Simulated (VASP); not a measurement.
# Gap, carriers and strain in TlCl

Aim: the gap of TlCl, the masses at its band edges and their response to strain. The start is a cell from a database of measured crystal structures.

Calculated with VASP 6.6.1; LDA; plane waves and PAW (Tl_d, Cl), in the first sound run; inputs show where later runs differ.

The database entry behind the starting cell differs from later determinations by our own check (0.1 to 0.3 % short, probably kX units), so it need not match the best structure at ambient conditions.

**1. The structure**

It takes space group Pm-3m (No. 221, cubic). Conventional cell: a = 3.834 Å, b = 3.834 Å, c = 3.834 Å, α = 90.00°, β = 90.00°, γ = 90.00°. Tl has 8 Cl at 3.32 Å nearest. Cl has 8 Tl at 3.32 Å nearest. Farther neighbours and most contacts between anions are not listed.

**2. Relaxation of the atoms**

The cell is kept as given; the atoms are relaxed first, so that no residual force shifts the band edges.

Contents of INCAR:

```
SYSTEM = TlCl
PREC = Accurate
ENCUT = 400
EDIFF = 1E-06
NELM = 100
ISMEAR = 0
SIGMA = 0.02
LREAL = .FALSE.
ALGO = Normal
GGA = CA
NBANDS = 16
LORBIT = 11
LWAVE = .FALSE.
LCHARG = .FALSE.
KPAR = 4
IBRION = 2
NSW = 40
ISIF = 2
EDIFFG = -0.005
```

Contents of POSCAR:

```
TlCl
1.0
    3.8340000000      0.0000000000      0.0000000000
    0.0000000000      3.8340000000      0.0000000000
    0.0000000000      0.0000000000      3.8340000000
Tl Cl
1 1
Direct
    0.0000000000      0.0000000000      0.0000000000
    0.5000000000      0.5000000000      0.5000000000
```

Contents of KPOINTS:

```
Automatic mesh
0
Gamma
8 8 8
0 0 0
```

PAW data sets: Tl_d and Cl (LDA family, release 64).

Run with:

```console
> mpirun -np 4 vasp_std
```

Output:

```text
[banner, memory and clock lines left out]
running    4 mpi-ranks, on    1 nodes
 distrk:  each k-point on    1 cores,    4 groups
 distr:  one band on    1 cores,    1 groups

 POSCAR found type information on POSCAR TlCl
 POSCAR found :  2 types and       2 ions
 LDA part: xc-table for (Slater(with rela. corr.)+CA(PZ))
 , standard interpolation
 POSCAR, INCAR and KPOINTS ok, starting setup
 FFT: planning ... GRIDC
 FFT: planning ... GRID_SOFT
 FFT: planning ... GRID
 WAVECAR not read
 entering main loop
       N       E                     dE             d eps       ncg     rms          rms(c)
DAV:   1     0.825748804866E+02    0.82575E+02   -0.87945E+03  1192   0.890E+02
DAV:   2    -0.445189811871E+01   -0.87027E+02   -0.84398E+02  1432   0.211E+02
DAV:   3    -0.729205384432E+01   -0.28402E+01   -0.28363E+01  1392   0.350E+01
DAV:   4    -0.731144000062E+01   -0.19386E-01   -0.19385E-01  1432   0.337E+00
DAV:   5    -0.731171730353E+01   -0.27730E-03   -0.27730E-03  1384   0.371E-01    0.314E+00
DAV:   6    -0.697780004994E+01    0.33392E+00   -0.63551E-01  1248   0.438E+00    0.204E+00
DAV:   7    -0.694996652549E+01    0.27834E-01   -0.89696E-02  1304   0.149E+00    0.122E+00
DAV:   8    -0.694390741321E+01    0.60591E-02   -0.17614E-02  1288   0.873E-01    0.269E-01
DAV:   9    -0.694353841109E+01    0.36900E-03   -0.16473E-03  1352   0.215E-01    0.107E-01
DAV:  10    -0.694357341653E+01   -0.35005E-04   -0.15490E-04  1296   0.679E-02    0.401E-02
DAV:  11    -0.694357063382E+01    0.27827E-05   -0.20083E-05  1320   0.259E-02    0.135E-02
DAV:  12    -0.694357086756E+01   -0.23374E-06   -0.11080E-06  1160   0.713E-03
   1 F= -.69435709E+01 E0= -.69435709E+01  d E =-.694357E+01
 curvature:   0.00 expect dE= 0.000E+00 dE for cont linesearch  0.000E+00
 trial: gam= 0.00000 g(F)=  0.000E+00 g(S)=  0.000E+00 ort = 0.000E+00 (trialstep = 0.100E+01)
 search vector abs. value=  0.100E-09
 reached required accuracy - stopping structural energy minimisation
```

It took 2.8 s on 4 MPI ranks of Intel Xeon 6975P-C (Granite Rapids), shared host; peak memory 0.56 GiB.

The logs omit lines about the potential files and the build; timing stands in the text.

From OUTCAR (step 2):

```text
ion  position               nearest neighbor table
   1  0.000  0.000  0.000-   2 3.32   2 3.32   2 3.32   2 3.32   2 3.32   2 3.32   2 3.32   2 3.32

  LATTYP: Found a simple cubic cell.
 ALAT       =     3.8340000000

 Subroutine GETGRP returns: Found 48 space group operations
 (whereof 48 operations were pure point group operations)

The static configuration has the point symmetry O_h .

 Found     35 irreducible k-points:

   k-points           NKPTS =     35   k-points in BZ     NKDIM =     35   number of bands    NBANDS=     16

   dimension x,y,z NGX =    28 NGY =   28 NGZ =   28
   dimension x,y,z NGXF=    56 NGYF=   56 NGZF=   56

   ENCUT  =  400.0 eV  29.40 Ry    5.42 a.u.   6.25  6.25  6.25*2*pi/ulx,y,z

   NELECT =      20.0000    total number of electrons

 k-points in reciprocal lattice and weights: Automatic mesh
   0.00000000  0.00000000  0.00000000       0.002
   0.12500000  0.00000000  0.00000000       0.012
   0.25000000  0.00000000  0.00000000       0.012
   0.37500000  0.00000000  0.00000000       0.012
   0.50000000  0.00000000  0.00000000       0.006
   0.12500000  0.12500000  0.00000000       0.023
   0.25000000  0.12500000  0.00000000       0.047
   0.37500000  0.12500000  0.00000000       0.047
   0.50000000  0.12500000  0.00000000       0.023
[...]
0.50000000  0.50000000  0.37500000       0.012
   0.50000000  0.50000000  0.50000000       0.002

 average (electrostatic) potential at core
       1 -85.5383       2 -95.4541

 E-fermi :   2.5729

 k-point     1 :       0.0000    0.0000    0.0000
  band No.  band energies     occupation
    ...
      6      -7.2058      2.00000
      7      -2.2084      2.00000
      8       0.9367      2.00000
      9       0.9367      2.00000
     10       0.9367      2.00000
     11      10.0842      0.00000
     12      10.0842      0.00000
     13      10.1154      0.00000
     14      10.1154      0.00000
     15      10.1154      0.00000
    ...

 k-point     2 :       0.1250    0.0000    0.0000
  band No.  band energies     occupation
    ...
      6      -7.2047      2.00000
      7      -2.3486      2.00000
      8       0.9987      2.00000
      9       0.9987      2.00000
     10       1.0564      2.00000
     11       8.5322      0.00000
     12       9.9307      0.00000
     13       9.9307      0.00000
     14      10.1797      0.00000
     15      11.2922      0.00000
    ...

 k-point     3 :       0.2500    0.0000    0.0000
  band No.  band energies     occupation
    ...
      6      -7.2019      2.00000
      7      -2.6711      2.00000
      8       1.1542      2.00000
      9       1.1542      2.00000
     10       1.4226      2.00000
     11       6.7244      0.00000
     12       9.4817      0.00000
     13       9.4817      0.00000
     14      10.4516      0.00000
     15      12.7588      0.00000
    ...

  Total       -1.1217710     -1.1217710     -1.1217710     -0.0000000     -0.0000000      0.0000000
  in kB      -31.8902891    -31.8902891    -31.8902891     -0.0000000     -0.0000000      0.0000000
  external PRESSURE =     -31.8902891 kB  Pullay stress =       0.0000000 kB

  energy-cutoff  :      400.00
  volume of cell :       56.36
      direct lattice vectors                 reciprocal lattice vectors
     3.834000000  0.000000000  0.000000000     0.260824204  0.000000000  0.000000000
     0.000000000  3.834000000  0.000000000     0.000000000  0.260824204  0.000000000
     0.000000000  0.000000000  3.834000000     0.000000000  0.000000000  0.260824204

 POSITION                                       TOTAL-FORCE (eV/Angst)
 -----------------------------------------------------------------------------------
      0.00000      0.00000      0.00000         0.000000      0.000000      0.000000
      1.91700      1.91700      1.91700         0.000000      0.000000      0.000000
 -----------------------------------------------------------------------------------
    total drift:                               -0.000000      0.000000      0.000000

  FREE ENERGIE OF THE ION-ELECTRON SYSTEM (eV)
  ---------------------------------------------------
  free  energy   TOTEN  =        -6.9435708676 eV

  energy  without entropy=       -6.9435708676  energy(sigma->0) =       -6.94357087

 reached required accuracy - stopping structural energy minimisation

 total charge
# of ion       s       p       d       tot
------------------------------------------
    1        1.302   0.128   9.659  11.089
    2        1.600   3.456   0.000   5.055
--------------------------------------------------
tot          2.902   3.584   9.659  16.144

[... 3 further parts left out ...]
```

CONTCAR:

```
TlCl
   1.00000000000000
     3.8340000000000001    0.0000000000000000    0.0000000000000000
     0.0000000000000000    3.8340000000000001    0.0000000000000000
     0.0000000000000000    0.0000000000000000    3.8340000000000001
  Tl              Cl
     1     1
Direct
     0.0000000000000000    0.0000000000000000    0.0000000000000000
     0.5000000000000000    0.5000000000000000    0.5000000000000000
```

The gap is read on the k-mesh alone, so it is an upper bound where the band edges lie off the mesh. The run keeps the 48 symmetry operations of its start, so it cannot find a distortion of lower symmetry.

The forces vanish from the start, and no atom moves.

Numbers from this step:

```
SCF cycles                     : 12
electrons                      : 20
bands                          : 16
irreducible k-points           : 35
symmetry operations            : 48
free energy (TOTEN)            : -6.944 eV
Fermi energy                   : 2.573 eV
pressure                       : -3.189 GPa
metallic                       : no
valence top at k               : 0.5, 0, 0
conduction bottom at k         : 0.5, 0, 0
least direct gap at k          : 0.5, 0, 0
gap on the k-mesh              : 1.842 eV
least direct gap on the k-mesh : 1.842 eV
```

**3. Bands on a dense mesh**

A dense even mesh and a path are solved together, since either alone can miss a band edge.

Changes to INCAR since step 2:

```diff
@@ -10,3 +10,3 @@
 GGA = CA
-NBANDS = 16
+NBANDS = 22
 LORBIT = 11
@@ -15,5 +15,2 @@
 KPAR = 4
-IBRION = 2
-NSW = 40
 ISIF = 2
-EDIFFG = -0.005
```

POSCAR is that of step 2.

Contents of KPOINTS:

```
Automatic mesh
0
Gamma
10 10 10
0 0 0
```

Contents of KPOINTS_OPT:

```
Line mode
24
Line-mode
Reciprocal
  0.00000000   0.00000000   0.00000000 GAMMA
  0.00000000   0.50000000   0.00000000 X

  0.00000000   0.50000000   0.00000000 X
  0.50000000   0.50000000   0.00000000 M

  0.50000000   0.50000000   0.00000000 M
  0.00000000   0.00000000   0.00000000 GAMMA

  0.00000000   0.00000000   0.00000000 GAMMA
  0.50000000   0.50000000   0.50000000 R

  0.50000000   0.50000000   0.50000000 R
  0.00000000   0.50000000   0.00000000 X

  0.50000000   0.50000000   0.00000000 M
  0.50000000   0.50000000   0.50000000 R
```

Run with:

```console
> mpirun -np 4 vasp_std
```

Output:

```text
[... set-up lines as in an earlier step ...]
 entering main loop
       N       E                     dE             d eps       ncg     rms          rms(c)
DAV:   1     0.881151489126E+02    0.88115E+02   -0.83034E+03  2544   0.648E+02
DAV:   2    -0.396601505133E+01   -0.92081E+02   -0.88310E+02  2948   0.182E+02
DAV:   3    -0.728684402173E+01   -0.33208E+01   -0.33056E+01  3058   0.294E+01
DAV:   4    -0.731144208998E+01   -0.24598E-01   -0.24596E-01  2724   0.300E+00
DAV:   5    -0.731177857951E+01   -0.33649E-03   -0.33649E-03  3090   0.341E-01    0.314E+00
DAV:   6    -0.697779417518E+01    0.33398E+00   -0.45641E-01  2728   0.319E+00    0.202E+00
DAV:   7    -0.695036043689E+01    0.27434E-01   -0.78533E-02  3010   0.113E+00    0.124E+00
DAV:   8    -0.694434436885E+01    0.60161E-02   -0.18987E-02  2608   0.664E-01    0.359E-01
DAV:   9    -0.694374422819E+01    0.60014E-03   -0.10450E-03  3018   0.136E-01    0.208E-01
DAV:  10    -0.694365754108E+01    0.86687E-04   -0.41277E-04  2800   0.754E-02    0.191E-02
DAV:  11    -0.694365493388E+01    0.26072E-05   -0.25649E-05  3014   0.207E-02    0.247E-02
DAV:  12    -0.694365477223E+01    0.16165E-06   -0.19847E-06  2554   0.617E-03
   1 F= -.69436548E+01 E0= -.69436548E+01  d E =-.340518E-19
 Start KPOINTS_OPT (optional k-point list driver)
k-point batch [1-56\144]
       N       E                     dE             ncg
DAV:   1     0.522355009294E+02   -0.21832E+05     2592
DAV:   2    -0.504413020419E+04   -0.50964E+04     2944
DAV:   3    -0.522511034724E+04   -0.18098E+03     2964
DAV:   4    -0.522638841198E+04   -0.12781E+01     2944
DAV:   5    -0.522640518701E+04   -0.16775E-01     3086
DAV:   6    -0.522640549453E+04   -0.30752E-03     2916
DAV:   7    -0.522640550137E+04   -0.68401E-05     3044
DAV:   8    -0.522640550157E+04   -0.20275E-06     2138
[...]
k-point batch [113-144\144]
       N       E                     dE             ncg
DAV:   1     0.157713346351E+05   -0.19518E+05     1496
DAV:   2     0.129082122565E+05   -0.28631E+04     1786
DAV:   3     0.128107658532E+05   -0.97446E+02     1750
DAV:   4     0.128101028979E+05   -0.66296E+00     1574
DAV:   5     0.128100940484E+05   -0.88496E-02     1754
DAV:   6     0.128100938814E+05   -0.16700E-03     1578
DAV:   7     0.128100938776E+05   -0.37453E-05     1646
DAV:   8     0.128100938775E+05   -0.14776E-06     1134
```

It took 11 s on 4 MPI ranks; peak memory 0.74 GiB; 38 s of CPU time.

OUTCAR, selected parts (step 3):

```text
The static configuration has the point symmetry O_h .

 Found     56 irreducible k-points:

   k-points           NKPTS =     56   k-points in BZ     NKDIM =     56   number of bands    NBANDS=     22

   NELECT =      20.0000    total number of electrons

 E-fermi :   2.5927

 k-point     1 :       0.0000    0.0000    0.0000
  band No.  band energies     occupation
    ...
      6      -7.2062      2.00000
      7      -2.2083      2.00000
      8       0.9373      2.00000
      9       0.9373      2.00000
     10       0.9373      2.00000
     11      10.0841      0.00000
     12      10.0841      0.00000
     13      10.1155      0.00000
     14      10.1155      0.00000
     15      10.1155      0.00000
    ...

 k-point     2 :       0.1000    0.0000    0.0000
  band No.  band energies     occupation
    ...
      6      -7.2055      2.00000
      7      -2.3001      2.00000
      8       0.9776      2.00000
      9       0.9776      2.00000
     10       1.0137      2.00000
     11       8.8821      0.00000
     12       9.9953      0.00000
     13       9.9953      0.00000
     14      10.1454      0.00000
     15      11.0504      0.00000
    ...

  Total       -1.1305399     -1.1305399     -1.1305399     -0.0000000      0.0000000      0.0000000
  in kB      -32.1395776    -32.1395776    -32.1395776     -0.0000000      0.0000000      0.0000000
  external PRESSURE =     -32.1395776 kB  Pullay stress =       0.0000000 kB

  FREE ENERGIE OF THE ION-ELECTRON SYSTEM (eV)
  ---------------------------------------------------
  free  energy   TOTEN  =        -6.9436547722 eV

  energy  without entropy=       -6.9436547722  energy(sigma->0) =       -6.94365477

[... 8 parts as in an earlier step ...]

[... 6 further parts left out ...]
```

This step gave:

```yaml
bands: 22
irreducible_k_points: 56
fermi_energy: 2.593 eV
pressure: -3.214 GPa
least_gap_on_mesh_and_path: 1.842 eV
least_direct_gap_on_mesh_and_path: 1.842 eV
```

The electronic bands at the labelled points (eV, zero at the valence-band top; v1 is the highest filled band, c1 the lowest empty one):

```tsv
point	v4	v3	v2	v1	c1	c2	c3	c4
Γ	-4.68	-1.54	-1.54	-1.54	7.61	7.61	7.64	7.64
0.48 of the way	-5.12	-1.34	-1.34	-1.09	4.40	7.05	7.05	7.95
X	-5.57	-1.08	-1.08	0.00	1.84	6.38	6.38	8.57
0.52 of the way	-4.94	-2.33	-1.13	-1.06	3.39	5.22	7.15	9.08
M	-3.48	-3.06	-3.06	-1.04	4.72	4.72	8.19	8.29
0.52 of the way	-5.02	-2.28	-1.21	-0.48	4.00	5.49	7.09	9.10
Γ	-4.68	-1.54	-1.54	-1.54	7.61	7.61	7.64	7.64
0.52 of the way	-4.66	-2.02	-2.02	-0.71	4.49	4.49	5.19	10.54
R	-2.25	-2.04	-2.04	-2.04	2.31	2.31	2.31	12.58
0.52 of the way	-4.51	-2.22	-1.58	-1.24	3.54	3.95	6.30	10.21
X	-5.57	-1.08	-1.08	0.00	1.84	6.38	6.38	8.57
jump to M	-3.48	-3.06	-3.06	-1.04	4.72	4.72	8.19	8.29
0.48 of the way	-3.04	-2.65	-2.65	-1.55	3.56	3.56	4.80	9.83
R	-2.25	-2.04	-2.04	-2.04	2.31	2.31	2.31	12.58
```

Of the projections kept (Tl, Cl), the largest for each band there; the rest of the weight can lie on other orbitals:

```tsv
point	v4	v3	v2	v1	c1	c2	c3	c4
Γ	Tl 0.87	Cl 0.96	Cl 0.96	Cl 0.96	Tl 1.00	Tl 1.00	Tl 0.79	Tl 0.79
X	Tl 0.75	Cl 0.98	Cl 0.98	Cl 0.65	Tl 0.79	Tl 1.00	Tl 1.00	-
M	Tl 1.00	Cl 0.89	Cl 0.89	Cl 1.00	Tl 0.54	Tl 0.54	Tl 0.59	Tl 1.00
Γ	Tl 0.87	Cl 0.96	Cl 0.96	Cl 0.96	Tl 1.00	Tl 1.00	Tl 0.79	Tl 0.79
R	Tl 1.00	Cl 0.94	Cl 0.94	Cl 0.94	Tl 1.00	Tl 1.00	Tl 1.00	Cl 0.69
X	Tl 0.75	Cl 0.98	Cl 0.98	Cl 0.65	Tl 0.79	Tl 1.00	Tl 1.00	-
```

The electronic bands as a text plot (rows in eV, shown from -5.6 to 7.6 only):

```
    7.4 |+++        +     ++++++++++
    6.8 |   +++   ++            +   +                +++   +
    6.3 | +    +++             ++   ++              +   ++
    5.7 |         +          +++     ++            +   +    +
    5.2 |  +       +++    +++ +       +++++           +
    4.6 |   +         ++++              +            +    +  +
    4.1 |            +   ++  +           + ++     + +      ++
    3.5 |    +      +      ++             +      + +++       ++
    3.0 |     +    +                       +++  +++   +       ++
    2.4 |         +                          +++++     +       ++
    1.9 |      +++                                      ++
    1.3 |
    0.8 |
    0.2 |       *                                        *
   -0.3 |     ** **         **        ***              **
   -0.9 |   ***************** **    **   *           ** ***
   -1.4 |*****   ** *     *  ********     **       ******  ***
   -2.0 |          * *   *    **     ************** ***       ***
   -2.5 |           *** *  ***               **** **        *****
   -3.1 |             *****                 *    *        ****
   -3.6 |              **                  *      *       *
   -4.2 |            **  *                *        *
   -4.7 |***        *     ****************          **
   -5.3 |   ********                                  ****
         Γ      X      M          Γ            R        X|M     R
```

At this level the gap is 1.84 eV. At -3.2 GPa the cell is away from the equilibrium volume of this level: left free, it would shrink.

[end of part 1 of 7]

[Lines on the potential files, build, host, timing and source positions are cut from VASP's logs without a mark.]

[Logs are printed without paths, hosts, clocks, repeated set-up lines and the standing remarks that a program may print on its own settings, such as how far it seeks lower states.]

[Hosts, paths, dates, database ids (printed as entryN), source tags and the programs' standing remarks are cut or masked in the printed files.]

[In band tables of VASP the shares of atoms and orbitals are scaled to a sum of 1 inside the atoms' spheres.]
